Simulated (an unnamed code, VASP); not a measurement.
# Cross-check of WS2 between VASP and the unnamed code, part 2 of 2

Wanted: the spread between two codes on one cell, functional and k mesh. Of the first pair: The structure shown is the start of the unnamed-code relaxation below; VASP solves that cell, so the two are compared at the walk's first step.

VASP 6.6.1 and the unnamed code.

So far: The structure; the unnamed code: relaxation, PBEsol with D3(BJ); VASP: single point, PBEsol with D3(BJ), start cell, pair 1.

## (3) VASP: single point, PBEsol with D3(BJ), start cell, pair 1 (continued)

Level of this step: PBEsol with D3(BJ), no spin polarisation; plane waves and PAW (S, W) (VASP).

Numbers of over 12 decimals in the logs are rounded to 6 here.

OUTCAR, selected parts (step 3):

```text
ion  position               nearest neighbor table
   1  0.667  0.333  0.586-   3 2.41   3 2.41   3 2.41
   2  0.667  0.333  0.414-   3 2.41   3 2.41   3 2.41
   3  0.333  0.667  0.500-   1 2.41   2 2.41   1 2.41   2 2.41   1 2.41   2 2.41

  LATTYP: Found a hexagonal cell.
 ALAT       =     3.1800000000
 C/A-ratio  =     5.6996855346

 Subroutine GETGRP returns: Found 12 space group operations
 (whereof 12 operations were pure point group operations)

The static configuration has the point symmetry D_3h.

 Found     19 irreducible k-points:

   k-points           NKPTS =     19   k-points in BZ     NKDIM =     19   number of bands    NBANDS=     15

   dimension x,y,z NGX =    24 NGY =   24 NGZ =  140
   dimension x,y,z NGXF=    48 NGYF=   48 NGZF=  280

   ENCUT  =  520.0 eV  38.22 Ry    6.18 a.u.   5.91  5.91 33.70*2*pi/ulx,y,z

   NELECT =      18.0000    total number of electrons

 k-points in reciprocal lattice and weights: Automatic mesh
   0.00000000  0.00000000  0.00000000       0.007
   0.08333333  0.00000000  0.00000000       0.042
   0.16666667 -0.00000000  0.00000000       0.042
   0.25000000  0.00000000  0.00000000       0.042
   0.33333333  0.00000000  0.00000000       0.042
   0.41666667 -0.00000000  0.00000000       0.042
   0.50000000  0.00000000  0.00000000       0.021
   0.08333333  0.08333333  0.00000000       0.042
   0.16666667  0.08333333  0.00000000       0.083
[...]
0.33333333  0.25000000  0.00000000       0.083
   0.33333333  0.33333333  0.00000000       0.014

 average (electrostatic) potential at core
       1 -93.3302       2 -93.3302       3 -47.2666

 E-fermi :  -1.0264

 k-point     1 :       0.0000    0.0000    0.0000
  band No.  band energies     occupation
    ...
      5      -4.7990      2.00000
      6      -3.9909      2.00000
      7      -3.5399      2.00000
      8      -3.5399      2.00000
      9      -1.9580      2.00000
     10       0.9880      0.00000
     11       0.9880      0.00000
     12       1.1741      0.00000
     13       1.1741      0.00000
     14       3.1243      0.00000
    ...

 k-point     2 :       0.0833    0.0000    0.0000
  band No.  band energies     occupation
    ...
      5      -4.6850      2.00000
      6      -4.4168      2.00000
      7      -3.7211      2.00000
      8      -3.3122      2.00000
      9      -2.0182      2.00000
     10       0.8795      0.00000
     11       0.8886      0.00000
     12       1.0677      0.00000
     13       1.2029      0.00000
     14       3.4337      0.00000
    ...

 k-point     3 :       0.1667   -0.0000    0.0000
  band No.  band energies     occupation
    ...
      5      -5.0787      2.00000
      6      -4.3700      2.00000
      7      -4.1436      2.00000
      8      -3.2879      2.00000
      9      -2.2879      2.00000
     10       0.4802      0.00000
     11       0.8348      0.00000
     12       0.8854      0.00000
     13       1.6965      0.00000
     14       3.9229      0.00000
    ...

 Edisp (eV)   -0.73254

  Total      -2.15933    -2.15933    -0.78573    -0.00000    -0.00000     0.00000
  in kB     -21.79551   -21.79552    -7.93091    -0.00000    -0.00000     0.00000
  external pressure =      -17.17 kB  Pullay stress =        0.00 kB

  energy-cutoff  :      520.00
  volume of cell :      158.73
      direct lattice vectors                 reciprocal lattice vectors
     3.180000000  0.000000000  0.000000000     0.314465409  0.181556674  0.000000000
    -1.590000000  2.753961000  0.000000000     0.000000000  0.363113348  0.000000000
     0.000000000  0.000000000 18.125000000     0.000000000  0.000000000  0.055172414

 POSITION                                       TOTAL-FORCE (eV/Angst)
 -----------------------------------------------------------------------------------
      1.59000      0.91799     10.62500         0.000000      0.000000     -0.240105
      1.59000      0.91799      7.50000         0.000000      0.000000      0.240105
     -0.00000      1.83597      9.06250        -0.000000      0.000000      0.000000
 -----------------------------------------------------------------------------------
    total drift:                               -0.000000     -0.000001      0.000000

  FREE ENERGIE OF THE ION-ELECTRON SYSTEM (eV)
  ---------------------------------------------------
  free  energy   TOTEN  =       -26.0256990437 eV

  energy  without entropy=      -26.0256990437  energy(sigma->0) =      -26.02569904

 total charge
# of ion       s       p       d       tot
------------------------------------------
    1        1.352   2.341   0.000   3.693
    2        1.352   2.341   0.000   3.693
    3        0.560   0.707   4.269   5.536
--------------------------------------------------
tot          3.264   5.390   4.269  12.922

[... 3 further parts left out ...]
```

This run has no spin polarisation, so a moment on W, if there is one, isn't seen. The data set W keeps the semicore shell frozen, which is cheaper and a little less accurate.

## (4) Comparison

Known differences besides the potentials themselves: the data sets hold 26 valence electrons in the unnamed code (on its default PAW (the set named soft_2) files) and 18 in VASP; the cutoff is 420 eV in the unnamed code and 520 eV in VASP; the unnamed code makes its cores anew for this functional, VASP keeps those of its PBE data sets. Total energies have different zeros and are not compared.

Forces (eV/Å; atoms numbered as in POSCAR):

| atom | unnamed code x, y, z | VASP x, y, z |
| --- | --- | --- |
| S1 | 0.000, 0.000, -0.211 | 0.000, 0.000, -0.240 |
| S2 | 0.000, 0.000, 0.211 | 0.000, 0.000, 0.240 |
| W3 | 0.000, 0.000, 0.000 | 0.000, 0.000, 0.000 |

The forces differ by 14 meV/Å r.m.s., which is 12.0 % of the r.m.s. force of 0.113 eV/Å (both taken over all components). Where the cell holds vacuum, a pressure given here is an average over it and none of the material.

## (5) the unnamed code: relaxation, PBEsol with D3(BJ)

This run makes the geometry at which the two programs are then compared.

The structure compared here is the end of the unnamed-code relaxation.

This is the run of step 2 again, met here at its other cell.

## (6) VASP: single point, PBEsol with D3(BJ), cell relaxed in part, pair 2

The same cell, functional, mesh and smearing now go to VASP, with its own data sets.

INCAR reads:

```
SYSTEM = WS2
PREC = Accurate
ENCUT = 600
EDIFF = 1E-06
NELM = 120
ISMEAR = -1
SIGMA = 0.02
LREAL = .FALSE.
ALGO = Normal
GGA = PS
IVDW = 12
NBANDS = 15
LASPH = .TRUE.
LORBIT = 11
LWAVE = .FALSE.
LCHARG = .FALSE.
ISIF = 2
GGA_COMPAT = .FALSE.
EFERMI = MIDGAP
```

POSCAR reads:

```
WS2
1.0
    3.1236763274      0.0000000000      0.0000000000
   -1.5618381637      2.7051830527      0.0000000000
    0.0000000000      0.0000000000     18.1250000000
S W
2 1
Direct
    0.6666666667      0.3333333333      0.5867618637
    0.6666666667      0.3333333333      0.4132381363
    0.3333333333      0.6666666667      0.5000000000
```

KPOINTS reads:

```
Automatic mesh
0
Gamma
12 12 1
0 0 0
```

Potentials, in the order of the species: S and W (PBE family, release 64).

Started as:

```sh
$ mpirun -np 1 vasp_std
```

Log:

```text
[banner, memory and clock lines left out]
running    1 mpi-ranks, on    1 nodes
[...]
[... a notice as in an earlier step ...]

 LDA part: xc-table for (Slater+PW92), standard interpolation
 POSCAR, INCAR and KPOINTS ok, starting setup
[...]
entering main loop
       N       E                     dE             d eps       ncg     rms          rms(c)
DAV:   1     0.132952048572E+03    0.13295E+03   -0.69640E+03   570   0.102E+03
DAV:   2    -0.125070225304E+02   -0.14546E+03   -0.13456E+03   917   0.198E+02
DAV:   3    -0.263433609091E+02   -0.13836E+02   -0.13699E+02   816   0.696E+01
DAV:   4    -0.266200924660E+02   -0.27673E+00   -0.27607E+00   711   0.116E+01
[...]
DAV:  20    -0.253065421753E+02   -0.11463E-04   -0.93263E-07   578   0.288E-03    0.751E-04
DAV:  21    -0.253065439622E+02   -0.17869E-05   -0.10555E-07   579   0.132E-03    0.504E-04
DAV:  22    -0.253065443779E+02   -0.41575E-06   -0.24166E-08   530   0.517E-04
   1 F= -.26065192E+02 E0= -.26065192E+02  d E =-.220583E-22
```

Parts of OUTCAR (step 6):

```text
 Edisp (eV)   -0.75865

  Total      -0.13195    -0.13195    -0.07142     0.00000     0.00000     0.00000
  in kB      -1.38031    -1.38031    -0.74709     0.00000     0.00000     0.00000
  external pressure =       -1.17 kB  Pullay stress =        0.00 kB

 POSITION                                       TOTAL-FORCE (eV/Angst)
 -----------------------------------------------------------------------------------
      1.56184      0.90173     10.63506        -0.000000     -0.000000     -0.016591
      1.56184      0.90173      7.48994        -0.000000      0.000000      0.016591
     -0.00000      1.80346      9.06250         0.000000      0.000000      0.000000
 -----------------------------------------------------------------------------------
    total drift:                               -0.000000      0.000000      0.000000

  FREE ENERGIE OF THE ION-ELECTRON SYSTEM (eV)
  ---------------------------------------------------
  free  energy   TOTEN  =       -26.0651916514 eV

  energy  without entropy=      -26.0651916514  energy(sigma->0) =      -26.06519165

[... 1 part as in an earlier step ...]

[... 2 further parts left out ...]
[key lines of the parts left out:]
E-fermi :  -0.7515
```

## (7) Differences

What differs besides the data sets and the points named for the pairs above, as far as they apply: the data sets hold 26 valence electrons in the unnamed code (on its default PAW (the set named soft_2) files) and 18 in VASP; the cutoff is 420 eV in the unnamed code and 600 eV in VASP; the unnamed code's pressure holds a Pulay correction, VASP's none. Total energies have different zeros and are not compared.

Compared:

```
              quantity  unnamed  VASP  difference
        pressure (GPa)   -0.01  -0.12       +0.10
gap on the k mesh (eV)   1.990  1.987      +0.003
```

The largest component of a force difference here is 14 meV/Å. A gap on the mesh is an upper bound, since the band edges may lie between its points; neither run holds spin-orbit coupling, which can move the band edges of a compound of W. Where the cell holds vacuum, a pressure given here is an average over it and none of the material.

## (8) Outcome

- r.m.s. force difference (single point, PBEsol with D3(BJ), start cell, pair 1): 14 meV/Å
- difference in gap on the k mesh (single point, PBEsol with D3(BJ), cell relaxed in part, pair 2): 0.0025 eV
- r.m.s. force difference (single point, PBEsol with D3(BJ), cell relaxed in part, pair 2): 6.7 meV/Å

In words: The r.m.s. force difference is 14 meV/Å (single point, PBEsol with D3(BJ), start cell, pair 1), beyond the 12 meV/Å picked in this series as the mark of a large difference. The data sets hold unlike numbers of valence electrons (26 in the unnamed code and 18 in VASP), so part of the differences may come from the potentials. What causes the difference of the single point, PBEsol with D3(BJ), start cell, pair 1 pair stays open here. How closely two codes agree says nothing of how well the functional describes the real material.

[Lines on the potential files, build, host, timing and source positions are cut from VASP's logs without a mark.]

[Logs are printed without paths, hosts, clocks, repeated set-up lines and the standing remarks that a program may print on its own settings, such as how far it seeks lower states.]

[Hosts, paths, dates, database ids (printed as entryN), source tags and the programs' standing remarks are cut or masked in the printed files.]

[VASP runs that did not converge can be left out without a line of their own.]
